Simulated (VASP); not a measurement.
# K2AlH2OF5 (Cmcm) in VASP: electric field gradients with r2SCAN

Aim: the electric field gradients of K2AlH2OF5 with r2SCAN.

Program: VASP 6.6.1. These are calculated values, not measurements. Logs are shortened: lines on timing, memory, paths and dates and some standing lists are left out, and cuts for length are marked.

## Step 1: The cell of the first run

It takes space group Cmcm (No. 63, orthorhombic). The conventional cell has a = 9.200 Å, b = 8.119 Å, c = 7.486 Å, α = 90.00°, β = 90.00°, γ = 90.00°. K (site symmetry m) has 10 F at 2.68 to 3.27 Å and 2 O at 2.81 to 3.35 Å and 6 H at 3.11 to 3.63 Å and 4 Al at 3.58 to 3.67 Å within 3.7 Å. Within 2.4 Å of Al (site symmetry 2/m) lie 6 F at 1.80 to 1.87 Å. Within 1.3 Å of H (site symmetry m) lie 1 O at 0.98 Å. O (site symmetry m2m) has 2 H at 0.98 Å within 1.3 Å. F (site symmetry 2) has 1 Al at 1.80 Å within 2.4 Å. Within 2.3 Å of F (site symmetry m) lie 1 H at 1.73 Å and 1 Al at 1.81 Å. Within 2.7 Å of F (site symmetry m2m) lie 2 Al at 1.87 Å and 8 F at 2.59 to 2.62 Å.

## Step 2: Electric field gradients, r2SCAN

POSCAR reads:

```
K2AlH2OF5
1.0
    4.6000000000     -4.0595000000      0.0000000000
    4.6000000000      4.0595000000      0.0000000000
    0.0000000000      0.0000000000      7.4860000000
K Al H O F
4 2 4 2 10
Direct
    0.0792919155      0.4996162465      0.2500000000
    0.9207080845      0.5003837535      0.7500000000
    0.4996162465      0.0792919155      0.7500000000
    0.5003837535      0.9207080845      0.2500000000
    0.0000000000      0.0000000000      0.0000000000
    0.0000000000      0.0000000000      0.5000000000
    0.6153186989      0.3846813011      0.1468098492
    0.3846813011      0.6153186989      0.6468098492
    0.3846813011      0.6153186989      0.8531901508
    0.6153186989      0.3846813011      0.3531901508
    0.5402630199      0.4597369801      0.2500000000
    0.4597369801      0.5402630199      0.7500000000
    0.1953366091      0.1953366091      0.0000000000
    0.8046633909      0.8046633909      0.5000000000
    0.8046633909      0.8046633909      0.0000000000
    0.1953366091      0.1953366091      0.5000000000
    0.7767487822      0.2232512178     -0.0033675834
    0.2232512178      0.7767487822      0.4966324166
    0.2232512178      0.7767487822      1.0033675834
    0.7767487822      0.2232512178      0.5033675834
   -0.0014612976      1.0014612976      0.2500000000
    1.0014612976     -0.0014612976      0.7500000000
```

INCAR.step1 reads:

```
ALGO     = Normal         # electronic algorithm
EDIFF    = 1E-4           # SCF threshold, eV
ENCUT    = 520            # plane-wave cutoff, eV
GGA      = PE             # functional
ISMEAR   = -1             # smearing method
LASPH    = T              # aspherical terms in the spheres
LCHARG   = F              # write CHGCAR
LREAL    = Auto         
LWAVE    = T              # write WAVECAR
NBANDS   = 81             # bands
NELM     = 100            # most SCF steps
PREC     = Accurate       # precision mode
SIGMA    = 0.02           # smearing width, eV
```

INCAR.step2 reads:

```
ALGO     = Normal         # electronic algorithm
EDIFF    = 1E-8           # SCF threshold, eV
ENCUT    = 520            # plane-wave cutoff, eV
ISIF     = 2              # what is computed and relaxed
ISMEAR   = -1             # smearing method
ISTART   = 1            
LASPH    = T              # aspherical terms in the spheres
LCHARG   = F              # write CHGCAR
LEFG     = T            
LMIXTAU  = T            
LREAL    = Auto         
LWAVE    = F              # write WAVECAR
METAGGA  = R2SCAN         # meta-GGA
NBANDS   = 81             # bands
NELM     = 100            # most SCF steps
PREC     = Accurate       # precision mode
SIGMA    = 0.02           # smearing width, eV
```

KPOINTS reads:

```
k-points
0
Gamma
  4 4 3
```

Potentials or basis: VASP PAW PBE potentials, release 64 (K_sv, Al, H, O, F).

Run with:

```bash
> cat potpaw_PBE.64/K_sv/POTCAR potpaw_PBE.64/Al/POTCAR potpaw_PBE.64/H/POTCAR potpaw_PBE.64/O/POTCAR potpaw_PBE.64/F/POTCAR > POTCAR
> cp INCAR.step1 INCAR
> mpirun -np 1 vasp_std > vasp.out
> cp INCAR.step2 INCAR
> mpirun -np 1 vasp_std > vasp.out
```

OUTCAR:

```text
EDIFF = 1E-8
   ENCUT = 520
   ISIF = 2
   ISMEAR = -1
   ISTART = 1
   LASPH = T
   LREAL = Auto
   METAGGA = R2SCAN
   NELM = 100
   PREC = Accurate

 ion  position               nearest neighbor table
   1  0.079  0.500  0.250-  13 2.68  16 2.68  18 2.73  19 2.73  11 2.81   6 3.58   5 3.58
   2  0.921  0.500  0.750-  14 2.68  15 2.68  17 2.73  20 2.73  12 2.81   5 3.58   6 3.58
   3  0.500  0.079  0.750-  13 2.68  16 2.68  17 2.73  20 2.73  12 2.81   6 3.58   5 3.58
   4  0.500  0.921  0.250-  14 2.68  15 2.68  18 2.73  19 2.73  11 2.81   5 3.58   6 3.58
   5  0.000  0.000  0.000-  15 1.80  13 1.80  17 1.81  19 1.81  21 1.87  22 1.87   4 3.58   2 3.58
                             1 3.58   3 3.58
   6  0.000  0.000  0.500-  14 1.80  16 1.80  18 1.81  20 1.81  21 1.87  22 1.87   4 3.58   2 3.58
                             1 3.58   3 3.58
   7  0.615  0.385  0.147-  11 0.98
   8  0.385  0.615  0.647-  12 0.98
   9  0.385  0.615  0.853-  12 0.98
  10  0.615  0.385  0.353-  11 0.98
  11  0.540  0.460  0.250-   7 0.98  10 0.98   1 2.81   4 2.81
  12  0.460  0.540  0.750-   8 0.98   9 0.98   2 2.81   3 2.81
  13  0.195  0.195  0.000-   5 1.80   3 2.68   1 2.68
  14  0.805  0.805  0.500-   6 1.80   4 2.68   2 2.68
  15  0.805  0.805  0.000-   5 1.80   4 2.68   2 2.68
  16  0.195  0.195  0.500-   6 1.80   3 2.68   1 2.68
  17  0.777  0.223  0.997-   5 1.81   3 2.73   2 2.73
  18  0.223  0.777  0.497-   6 1.81   4 2.73   1 2.73
  19  0.223  0.777  0.003-   5 1.81   4 2.73   1 2.73
  20  0.777  0.223  0.503-   6 1.81   3 2.73   2 2.73
  21  0.999  0.001  0.250-   5 1.87   6 1.87
  22  0.001  0.999  0.750-   5 1.87   6 1.87

  LATTYP: Found a base centered orthorhombic cell.
 ALAT       =     8.1190000000
 B/A-ratio  =     1.1331444759
 C/A-ratio  =     0.9220347333

  Lattice vectors:

 A1 = (  -4.6000000000,  -4.0595000000,   0.0000000000)
 A2 = (   4.6000000000,  -4.0595000000,   0.0000000000)
 A3 = (   0.0000000000,   0.0000000000,   7.4860000000)

Analysis of symmetry for initial positions (statically):
=====================================================================
 Subroutine PRICEL returns:
 Original cell was already a primitive cell.

 Routine SETGRP: Setting up the symmetry group for a
 base centered orthorhombic supercell.

 Subroutine GETGRP returns: Found  8 space group operations
 (whereof  4 operations were pure point group operations)
 out of a pool of  8 trial point group operations.

The static configuration has the point symmetry C_2h.
 The point group associated with its full space group is D_2h.

Analysis of symmetry for dynamics (positions and initial velocities):
=====================================================================
 Subroutine PRICEL returns:
 Original cell was already a primitive cell.

 Routine SETGRP: Setting up the symmetry group for a
 base centered orthorhombic supercell.

 Subroutine GETGRP returns: Found  8 space group operations
 (whereof  4 operations were pure point group operations)
 out of a pool of  8 trial point group operations.

The dynamic configuration has the point symmetry C_2h.
 The point group associated with its full space group is D_2h.

 Subroutine INISYM returns: Found  8 space group operations
 (whereof  4 operations are pure point group operations),
 and found     1 'primitive' translations

----------------------------------------------------------------------------------------

                                     Primitive cell

  volume of cell :     279.5826

  direct lattice vectors                    reciprocal lattice vectors
     4.600000000 -4.059500000  0.000000000     0.108695652 -0.123167878  0.000000000
     4.600000000  4.059500000  0.000000000     0.108695652  0.123167878  0.000000000
     0.000000000  0.000000000  7.486000000     0.000000000  0.000000000  0.133582688
[... 116 lines left out ...]
   NSW    =      0    number of steps for IOM
   IBRION =     -1    ionic relax: 0-MD 1-quasi-New 2-CG
   NFREE  =      0    steps in history (QN), initial steepest desc. (CG)
   ISIF   =      2    stress and relaxation
   ISYM   =      2    0-nonsym 1-usesym 2-fastsym
   POTIM  = 0.5000    time-step for ionic-motion
   TEBEG  =    0.0;   TEEND  =   0.0 temperature during run
   PSTRESS=    0.0 pullay stress
   NELECT =     128.0000    total number of electrons
   NUPDOWN=      -1.0000    fix difference up-down
   EMIN   =  10.00;   EMAX   =-10.00  energy-range for DOS
   EFERMI =   0.00;   METHOD = LEGACY
   ISMEAR =    -1;   SIGMA  =   0.02  broadening in eV -4-tet -1-fermi 0-gaus
   EFERMI_NEDOS =   21; number of points for ismear=-14 and -15
   IALGO  =     38    algorithm
   IMIX   =      4    mixing-type and parameters
     AMIX     =   0.40;   BMIX     =  1.00
     AMIX_MAG =   1.60;   BMIX_MAG =  1.00
  volume/ion in A,a.u.               =      12.71        85.76
  Fermi-wavevector in a.u.,A,eV,Ry     =   1.261754  2.384370 21.660797  1.592024
  Thomas-Fermi vector in A             =   2.395197
   LORBIT       =      0    0 simple, 1 ext, 2 COOP (PROOUT), +10 PAW based schemes
   METAGGA = R2SCAN    functional components
   LHFCALC =     F    Hartree Fock is set to
   AEXX    =    0.0000 exact exchange contribution
   IVDW    =     0    specifies the selected vdW correction
   LEPSILON=     F    determine dielectric tensor
   LRPA    =     F    only Hartree local field effects (RPA)
 non-spin polarized calculation
  energy-cutoff  :      520.00
  volume of cell :      279.58
 maximum number of plane-waves:      7548
 NGX is ok and might be reduce to    48
   NGX = 23   NGY = 23   NGZ = 27

 number of electron     127.9999946 magnetization

 Free energy of the ion-electron system (eV)
  ---------------------------------------------------
  ext. energy  EPLUGINS =         0.00000000
  ---------------------------------------------------
  free energy    TOTEN  =      -157.02332982 eV

  energy without entropy =     -157.02332982  energy(sigma->0) =     -157.02332982

 E-fermi :  -1.5545     XC(G=0):  -9.3370

 val. band max:       -2.0307589543   @ k =   0.0000   0.0000   0.0000
 cond. band min:       4.8304462168   @ k =   0.0000   0.0000   0.0000
 fundamental gap:      6.8612051711
 Fermi energy:        -1.5545289374

 k-point     1 :       0.0000    0.0000    0.0000
  band No.  band energies     occupation
      1     -29.5088      2.00000
      2     -29.4807      2.00000
      3     -29.4775      2.00000
      4     -29.4625      2.00000
      5     -25.3612      2.00000
      6     -25.1115      2.00000
[... 1095 lines left out ...]
     75       9.2218      0.00000
     76       9.4573      0.00000
 [bands above 76 left out]

------------------------ aborting loop because EDIFF is reached ----------------------------------------

  FORCE on cell =-STRESS in cart. coord.  units (eV):
  Direction    XX          YY          ZZ          XY          YZ          ZX
  --------------------------------------------------------------------------------------
  -------------------------------------------------------------------------------------
  Total       -2.9919537     -4.4694678     -2.3368974      0.0000000      0.0000000      0.0000000
  in kB      -17.1457011    -25.6127494    -13.3918330      0.0000000      0.0000000      0.0000000
  external PRESSURE =     -18.7167612 kB  Pullay stress =       0.0000000 kB

 VOLUME and BASIS-vectors are now :
 -----------------------------------------------------------------------------
  energy-cutoff  :      520.00
  volume of cell :      279.58
      direct lattice vectors                 reciprocal lattice vectors
     4.600000000 -4.059500000  0.000000000     0.108695652 -0.123167878  0.000000000
     4.600000000  4.059500000  0.000000000     0.108695652  0.123167878  0.000000000
     0.000000000  0.000000000  7.486000000     0.000000000  0.000000000  0.133582688

 POSITION                                       TOTAL-FORCE (eV/Angst)
 -----------------------------------------------------------------------------------
      2.66298      1.70631      1.87150        -0.011516      0.003359     -0.000000
      6.53702     -1.70631      5.61450         0.011516     -0.003359     -0.000000
      2.66298     -1.70631      5.61450        -0.011516     -0.003359     -0.000000
      6.53702      1.70631      1.87150         0.011516      0.003359     -0.000000
      0.00000      0.00000      0.00000        -0.000000     -0.000000     -0.000000
      0.00000      0.00000      3.74300        -0.000000     -0.000000     -0.000000
[... 14 lines left out ...]
      4.60000     -4.04764      1.87150        -0.000000      0.004764     -0.000000
      4.60000      4.04764      5.61450        -0.000000     -0.004764     -0.000000
 -----------------------------------------------------------------------------------
    total drift:                               -0.000000     -0.000000      0.000000

  FREE ENERGIE OF THE ION-ELECTRON SYSTEM (eV)
  ---------------------------------------------------
  free  energy   TOTEN  =      -157.0233298189 eV

  energy  without entropy=     -157.0233298189  energy(sigma->0) =     -157.02332982

 Electric field gradients (V/A^2)
---------------------------------------------------------------------
 ion       V_xx      V_yy      V_zz      V_xy      V_xz      V_yz
---------------------------------------------------------------------
   1       4.974    -3.259    -1.715    -2.716     0.000    -0.000
   2       4.974    -3.259    -1.715    -2.716    -0.000     0.000
   3       4.974    -3.259    -1.715     2.716     0.000    -0.000
   4       4.974    -3.259    -1.715     2.716     0.000    -0.000
   5     -17.533    -8.191    25.724    -0.000    -0.000     0.591
   6     -17.533    -8.191    25.724     0.000     0.000    -0.591
[... 14 lines left out ...]
  21     -54.473   -51.750   106.224     0.000    -0.000     0.000
  22     -54.473   -51.750   106.224    -0.000     0.000    -0.000
---------------------------------------------------------------------

 Electric field gradients after diagonalization (V/A^2)
 (convention: |V_zz| > |V_xx| > |V_yy|)
----------------------------------------------------------------------
 ion       V_xx      V_yy      V_zz     asymmetry (V_yy - V_xx)/ V_zz
----------------------------------------------------------------------
   1      -4.074    -1.715     5.789       0.408
   2      -4.074    -1.715     5.789       0.408
   3      -4.074    -1.715     5.789       0.408
   4      -4.074    -1.715     5.789       0.408
   5     -17.533    -8.201    25.734       0.363
   6     -17.533    -8.201    25.734       0.363
[... 14 lines left out ...]
  21     -54.473   -51.750   106.224       0.026
  22     -54.473   -51.750   106.224       0.026
----------------------------------------------------------------------

           NMR quadrupolar parameters

 Cq : quadrupolar parameter    Cq=e*Q*V_zz/h
 eta: asymmetry parameters     (V_yy - V_xx)/ V_zz
 Q  : nuclear electric quadrupole moment in mb (millibarn)
----------------------------------------------------------------------
 ion       Cq(MHz)       eta       Q (mb)
----------------------------------------------------------------------
   1       0.014       0.408       1.000
   2       0.014       0.408       1.000
   3       0.014       0.408       1.000
   4       0.014       0.408       1.000
   5       0.062       0.363       1.000
   6       0.062       0.363       1.000
[... 14 lines left out ...]
  21       0.257       0.026       1.000
  22       0.257       0.026       1.000
----------------------------------------------------------------------
```

Wall time 23 min (1 thread of Intel Xeon Platinum 8488C (Sapphire Rapids), shared host); peak memory 0.49 GiB.

Results:

```yaml
Free_energy: -157.0233 eV
Pressure: -1.9 GPa
Largest_force: 0.455 eV/Å
Band_gap_on_the_k_mesh: 6.86 eV
Largest_electric_field_gradient_by_atom: K +5.8; Al +25.7; H +34.5; O -133.3; F +58.4, +64.9, +106.2 (each value once) V/Å²
```

Forces on the atoms (eV/Å):
```
K   -0.012  0.003  0.000
K    0.012 -0.003  0.000
K   -0.012 -0.003  0.000
K    0.012  0.003  0.000
Al   0.000  0.000  0.000
Al   0.000  0.000  0.000
H    0.000  0.230  0.185
H    0.000 -0.230  0.185
H    0.000 -0.230 -0.185
H    0.000  0.230 -0.185
O    0.000 -0.455  0.000
O    0.000  0.455  0.000
F   -0.286  0.000  0.000
F    0.286  0.000  0.000
F    0.286  0.000  0.000
F   -0.286  0.000  0.000
F    0.000 -0.297  0.000
F    0.000  0.297  0.000
F    0.000  0.297  0.000
F    0.000 -0.297  0.000
F    0.000  0.005  0.000
F    0.000 -0.005  0.000
```

Stress tensor (GPa, compression positive):
```
-1.71  0.00  0.00
 0.00 -2.56  0.00
 0.00  0.00 -1.34
```

Levels at points of the mesh, in eV from the valence-band top:
```tsv
k point	band 60	band 61	band 62	band 63	band 64	band 65	band 66	band 67	band 68	band 69
(0.00, 0.00, 0.00)	-0.95	-0.83	-0.83	-0.06	0.00	6.86	9.59	9.96	10.32	10.35
(0.50, 0.00, 0.00)	-1.06	-0.91	-0.90	-0.11	-0.06	8.22	8.53	10.22	10.44	10.49
(0.50, 0.50, 0.00)	-0.99	-0.96	-0.95	-0.13	-0.08	8.90	9.43	9.45	10.01	10.44
```

Electric field gradients, principal values (V/Å²):
| atom | least | middle | greatest (by size) |
| --- | --- | --- | --- |
| 1 K | -1.715 | -4.074 | 5.789 |
| 2 K | -1.715 | -4.074 | 5.789 |
| 3 K | -1.715 | -4.074 | 5.789 |
| 4 K | -1.715 | -4.074 | 5.789 |
| 5 Al | -8.201 | -17.533 | 25.734 |
| 6 Al | -8.201 | -17.533 | 25.734 |
| 7 H | -15.246 | -19.283 | 34.529 |
| 8 H | -15.246 | -19.283 | 34.529 |
| 9 H | -15.246 | -19.283 | 34.529 |
| 10 H | -15.246 | -19.283 | 34.529 |
| 11 O | 10.282 | 123.032 | -133.314 |
| 12 O | 10.282 | 123.032 | -133.314 |
| 13 F | -26.106 | -32.307 | 58.413 |
| 14 F | -26.106 | -32.307 | 58.413 |
| 15 F | -26.106 | -32.307 | 58.413 |
| 16 F | -26.106 | -32.307 | 58.413 |
| 17 F | -26.414 | -38.504 | 64.918 |
| 18 F | -26.414 | -38.504 | 64.918 |
| 19 F | -26.414 | -38.504 | 64.918 |
| 20 F | -26.414 | -38.504 | 64.918 |
| 21 F | -51.750 | -54.473 | 106.224 |
| 22 F | -51.750 | -54.473 | 106.224 |

Caveat: without QUAD_EFG the Cq values of the log hold for a quadrupole moment of 1 mb, not for the nuclei; the PAW data sets were made with another functional, which shifts forces and pressure a little. A k mesh can miss the band edges.
